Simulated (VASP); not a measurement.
# Cd2TeS (P3m1) in VASP: notebook, part 2 of 2

VASP 6.6.1.

### 3 Single point, PBEsol (strained)

INCAR reads:

```
SYSTEM = Cd2TeS
ALGO = Normal
EDIFF = 1E-6
ENCUT = 520
GGA = PS
ISIF = 2
ISMEAR = 0
LASPH = .True.
LCHARG = .False.
LREAL = .False.
LWAVE = .False.
NBANDS = 26
NELM = 100
PREC = Accurate
SIGMA = 0.1
```

KPOINTS reads:

```
k-points
0
Gamma
  12 12 6
  0 0 0
```

POSCAR reads:

```
Cd2TeS
1.0
    4.3081069034      0.0000000000      0.0000000000
   -2.1540534517      3.7309300206      0.0000000000
    0.0000000000      0.0000000000      7.2682537694
Cd Te S
2 1 1
Direct
    0.6666666700      0.3333333300      0.4776356148
    0.0000000000      0.0000000000      0.0163887972
    0.0000000000      0.0000000000      0.6222617213
    0.6666666700      0.3333333300      0.1317138668
```

Potentials or basis: VASP PAW PBE potentials, release 64 (Cd, Te, S).

The run is started by

```
cat potpaw_PBE.64/Cd/POTCAR potpaw_PBE.64/Te/POTCAR potpaw_PBE.64/S/POTCAR > POTCAR
mpirun -np 1 vasp_std > vasp.out
```

OUTCAR:

```text
SYSTEM = Cd2TeS
   EDIFF = 1E-6
   ENCUT = 520
   GGA = PS
   ISIF = 2
   ISMEAR = 0
   LASPH = .True.
   LREAL = .False.
   NELM = 100
   PREC = Accurate

 ion  position               nearest neighbor table
   1  0.667  0.333  0.478-   4 2.51   3 2.70   3 2.70   3 2.70
   2  0.000  0.000  0.016-   4 2.62   4 2.62   4 2.62   3 2.86
   3  0.000  0.000  0.622-   1 2.70   1 2.70   1 2.70   2 2.86
   4  0.667  0.333  0.132-   1 2.51   2 2.62   2 2.62   2 2.62

  LATTYP: Found a hexagonal cell.
 ALAT       =     4.3081069034
 C/A-ratio  =     1.6871108198

  Lattice vectors:

 A1 = (   4.3081069034,   0.0000000000,   0.0000000000)
 A2 = (  -2.1540534517,   3.7309300206,   0.0000000000)
 A3 = (   0.0000000000,   0.0000000000,   7.2682537694)

Analysis of symmetry for initial positions (statically):
=====================================================================
 Subroutine PRICEL returns:
 Original cell was already a primitive cell.

 Routine SETGRP: Setting up the symmetry group for a
 hexagonal supercell.

 Subroutine GETGRP returns: Found  6 space group operations
 (whereof  6 operations were pure point group operations)
 out of a pool of 24 trial point group operations.

The static configuration has the point symmetry C_3v.

Analysis of symmetry for dynamics (positions and initial velocities):
=====================================================================
 Subroutine PRICEL returns:
 Original cell was already a primitive cell.

 Routine SETGRP: Setting up the symmetry group for a
 hexagonal supercell.

 Subroutine GETGRP returns: Found  6 space group operations
 (whereof  6 operations were pure point group operations)
 out of a pool of 24 trial point group operations.

The dynamic configuration has the point symmetry C_3v.

 Subroutine INISYM returns: Found  6 space group operations
 (whereof  6 operations are pure point group operations),
 and found     1 'primitive' translations

----------------------------------------------------------------------------------------

                                     Primitive cell

  volume of cell :     116.8244

  direct lattice vectors                    reciprocal lattice vectors
     4.308106903  0.000000000  0.000000000     0.232120517  0.134014843  0.000000000
    -2.154053452  3.730930021  0.000000000     0.000000000  0.268029685  0.000000000
     0.000000000  0.000000000  7.268253769     0.000000000  0.000000000  0.137584629

  length of vectors
     4.308106903  4.308106903  7.268253769     0.268029685  0.268029685  0.137584629

  position of ions in fractional coordinates (direct lattice)
     0.666666670  0.333333330  0.477635615
     0.000000000  0.000000000  0.016388797
     0.000000000  0.000000000  0.622261721
     0.666666670  0.333333330  0.131713867

  ion indices of the primitive-cell ions
   primitive index   ion index
                 1           1
                 2           2
                 3           3
                 4           4

----------------------------------------------------------------------------------------

 KPOINTS: k-points

Automatic generation of k-mesh.
 Grid dimensions read from file:
 generate k-points for:   12   12    6

 Generating k-lattice:

  Cartesian coordinates                     Fractional coordinates (reciprocal lattice)
     0.019343376  0.011167904  0.000000000     0.083333333  0.000000000  0.000000000
     0.000000000  0.022335807  0.000000000     0.000000000  0.083333333  0.000000000
     0.000000000  0.000000000  0.022930772     0.000000000  0.000000000  0.166666667

  Length of vectors
     0.022335807  0.022335807  0.022930772

  Shift w.r.t. Gamma in fractional coordinates (k-lattice)
     0.000000000  0.000000000  0.000000000

 Subroutine IBZKPT returns following result:
 ===========================================

 Found    100 irreducible k-points:

 Following reciprocal coordinates:
            Coordinates               Weight
  0.000000  0.000000  0.000000      1.000000
  0.083333  0.000000  0.000000      6.000000
  0.166667  0.000000  0.000000      6.000000
  0.250000  0.000000  0.000000      6.000000
  0.333333  0.000000  0.000000      6.000000
  0.416667  0.000000  0.000000      6.000000
[... 16 lines left out ...]
  0.166667  0.000000  0.166667      6.000000
  0.000000  0.166667  0.166667      6.000000
 [... further k-points ...]
   k-points           NKPTS =    100   k-points in BZ     NKDIM =    100   number of bands    NBANDS=     26
   number of dos      NEDOS =    301   number of ions     NIONS =      4
   total plane-waves  NPLWV =  55296
   dimension x,y,z NGX =    32 NGY =   32 NGZ =   54
   dimension x,y,z NGXF=    64 NGYF=   64 NGZF=  108
   ions per type =               2   1   1
   NGX,Y,Z   is equivalent  to a cutoff of  12.35, 12.35, 12.35 a.u.
   NGXF,Y,Z  is equivalent  to a cutoff of  24.70, 24.70, 24.70 a.u.
 SYSTEM =  Cd2TeS
   PREC   = accura    normal or accurate (medium, high low for compatibility)
   ISTART =      0    job   : 0-new  1-cont  2-samecut
   ICHARG =      2    charge: 1-file 2-atom 10-const
   ISPIN  =      1    spin polarized calculation?
   LNONCOLLINEAR =      F non collinear calculations
   LSORBIT =      F    spin-orbit coupling
   LASPH  =      T    aspherical Exc in radial PAW
   ENCUT  =  520.0 eV  38.22 Ry    6.18 a.u.   8.01  8.01 13.51*2*pi/ulx,y,z
   NELM   =    100;   NELMIN=  2; NELMDL= -5     # of ELM steps
   EDIFF  = 0.1E-05   stopping-criterion for ELM
   LREAL  =      F    real-space projection
   EDIFFG = 0.1E-04   stopping-criterion for IOM
   NSW    =      0    number of steps for IOM
   IBRION =     -1    ionic relax: 0-MD 1-quasi-New 2-CG
   NFREE  =      0    steps in history (QN), initial steepest desc. (CG)
   ISIF   =      2    stress and relaxation
   ISYM   =      2    0-nonsym 1-usesym 2-fastsym
   POTIM  = 0.5000    time-step for ionic-motion
   TEBEG  =    0.0;   TEEND  =   0.0 temperature during run
   PSTRESS=    0.0 pullay stress
   NELECT =      36.0000    total number of electrons
   NUPDOWN=      -1.0000    fix difference up-down
   EMIN   =  10.00;   EMAX   =-10.00  energy-range for DOS
   EFERMI =   0.00;   METHOD = LEGACY
   ISMEAR =     0;   SIGMA  =   0.10  broadening in eV -4-tet -1-fermi 0-gaus
   EFERMI_NEDOS =   21; number of points for ismear=-14 and -15
   IALGO  =     38    algorithm
   IMIX   =      4    mixing-type and parameters
     AMIX     =   0.40;   BMIX     =  1.00
     AMIX_MAG =   1.60;   BMIX_MAG =  1.00
  volume/ion in A,a.u.               =      29.21       197.09
  Fermi-wavevector in a.u.,A,eV,Ry     =   1.105769  2.089601 16.636187  1.222725
  Thomas-Fermi vector in A             =   2.242261
   LORBIT       =      0    0 simple, 1 ext, 2 COOP (PROOUT), +10 PAW based schemes
   GGA     = PS    functional components
   LHFCALC =     F    Hartree Fock is set to
   AEXX    =    0.0000 exact exchange contribution
   IVDW    =     0    specifies the selected vdW correction
   LEPSILON=     F    determine dielectric tensor
   LRPA    =     F    only Hartree local field effects (RPA)
 non-spin polarized calculation
 Gauss-broadening in eV      SIGMA  =   0.10
  energy-cutoff  :      520.00
  volume of cell :      116.82
 maximum number of plane-waves:      3168
   NGX = 17   NGY = 17   NGZ = 27

 number of electron      36.0000006 magnetization

 Free energy of the ion-electron system (eV)
  ---------------------------------------------------
  ext. energy  EPLUGINS =         0.00000000
  ---------------------------------------------------
  free energy    TOTEN  =       -12.04250668 eV

  energy without entropy =      -12.04227737  energy(sigma->0) =      -12.04239203

 E-fermi :   2.3772     XC(G=0):  -9.0661

 val. band max:        2.2866716413   @ k =   0.0000   0.0000   0.0000
 cond. band min:       2.3812246491   @ k =   0.0000   0.0000   0.0000
 fundamental gap:      0.0945530078
 Fermi energy:         2.3771785564

 k-point     1 :       0.0000    0.0000    0.0000
  band No.  band energies     occupation
      1     -10.4623      2.00000
      2      -9.1442      2.00000
      3      -6.2155      2.00000
      4      -6.2024      2.00000
      5      -6.2024      2.00000
      6      -6.1278      2.00000
[... 685 lines left out ...]
     25       8.9551      0.00000
     26       8.9777      0.00000

 [... further k-points ...]

------------------------ aborting loop because EDIFF is reached ----------------------------------------

  FORCE on cell =-STRESS in cart. coord.  units (eV):
  Direction    XX          YY          ZZ          XY          YZ          ZX
  --------------------------------------------------------------------------------------
  -------------------------------------------------------------------------------------
  Total        1.0430418      1.0430418     -0.4398138      0.0000000      0.0000000      0.0000000
  in kB       14.3046965     14.3046965     -6.0317837      0.0000000      0.0000000      0.0000000
  external PRESSURE =       7.5258698 kB  Pullay stress =       0.0000000 kB

 VOLUME and BASIS-vectors are now :
 -----------------------------------------------------------------------------
  energy-cutoff  :      520.00
  volume of cell :      116.82
      direct lattice vectors                 reciprocal lattice vectors
     4.308106903  0.000000000  0.000000000     0.232120517  0.134014843  0.000000000
    -2.154053452  3.730930021  0.000000000     0.000000000  0.268029685  0.000000000
     0.000000000  0.000000000  7.268253769     0.000000000  0.000000000  0.137584629

 POSITION                                       TOTAL-FORCE (eV/Angst)
 -----------------------------------------------------------------------------------
      2.15405      1.24364      3.47158         0.000000     -0.000000     -0.360628
      0.00000      0.00000      0.11912        -0.000000      0.000000      0.092994
      0.00000      0.00000      4.52276        -0.000000      0.000000      0.709887
      2.15405      1.24364      0.95733        -0.000000      0.000000     -0.442252
 -----------------------------------------------------------------------------------
    total drift:                               -0.000020      0.000012     -0.000551

  FREE ENERGIE OF THE ION-ELECTRON SYSTEM (eV)
  ---------------------------------------------------
  free  energy   TOTEN  =       -12.0425066848 eV

  energy  without entropy=      -12.0422773750  energy(sigma->0) =      -12.04239203
```

OSZICAR:

```text
N       E                     dE             d eps       ncg     rms          rms(c)
DAV:   1     0.232809721014E+03    0.23281E+03   -0.16938E+04  5200   0.124E+03
DAV:   2    -0.362146439358E+00   -0.23317E+03   -0.22548E+03  5610   0.304E+02
DAV:   3    -0.126897688384E+02   -0.12328E+02   -0.12245E+02  6304   0.698E+01
DAV:   4    -0.128353844072E+02   -0.14562E+00   -0.14549E+00  6478   0.691E+00
DAV:   5    -0.128369671190E+02   -0.15827E-02   -0.15826E-02  6244   0.681E-01    0.939E+00
DAV:   6    -0.120755091893E+02    0.76146E+00   -0.14635E+00  6548   0.128E+01    0.746E+00
DAV:   7    -0.120487345404E+02    0.26775E-01   -0.49385E-01  5438   0.379E+00    0.316E+00
DAV:   8    -0.120431455293E+02    0.55890E-02   -0.61214E-02  6472   0.250E+00    0.453E-01
DAV:   9    -0.120423044666E+02    0.84106E-03   -0.10218E-02  5776   0.103E+00    0.231E-01
DAV:  10    -0.120424313160E+02   -0.12685E-03   -0.99402E-04  5564   0.229E-01    0.119E-01
DAV:  11    -0.120425017609E+02   -0.70445E-04   -0.14664E-04  5646   0.619E-02    0.350E-02
DAV:  12    -0.120424986524E+02    0.31085E-05   -0.35980E-05  5764   0.403E-02    0.195E-02
DAV:  13    -0.120425065927E+02   -0.79403E-05   -0.12018E-05  5380   0.274E-02    0.493E-03
DAV:  14    -0.120425066848E+02   -0.92067E-07   -0.87279E-07  4606   0.839E-03
   1 F= -.12042507E+02 E0= -.12042392E+02  d E =-.229310E-03
```

Wall time 3.7 min (1 thread of AMD EPYC 9R45 (Zen 5), shared host); peak memory 0.4 GiB.

What came out:

```yaml
Free_energy: -12.0425 eV
Pressure: 0.8 GPa
Largest_force: 0.710 eV/Å
Band_gap_on_the_k_mesh: 0.09 eV, direct
```

Forces in eV/Å, atoms in the order of the input:
```
Cd   0.000  0.000 -0.361
Cd   0.000  0.000  0.093
Te   0.000  0.000  0.710
S    0.000  0.000 -0.442
```

Stress tensor (GPa, compression positive):
```
 1.43  0.00  0.00
 0.00  1.43  0.00
 0.00  0.00 -0.60
```

Caveat: the cell differs from its parent crystal (strained); the PAW data sets were made with another functional, which shifts forces and pressure a little; spin-orbit coupling is left out, which moves the levels of the heavy elements.
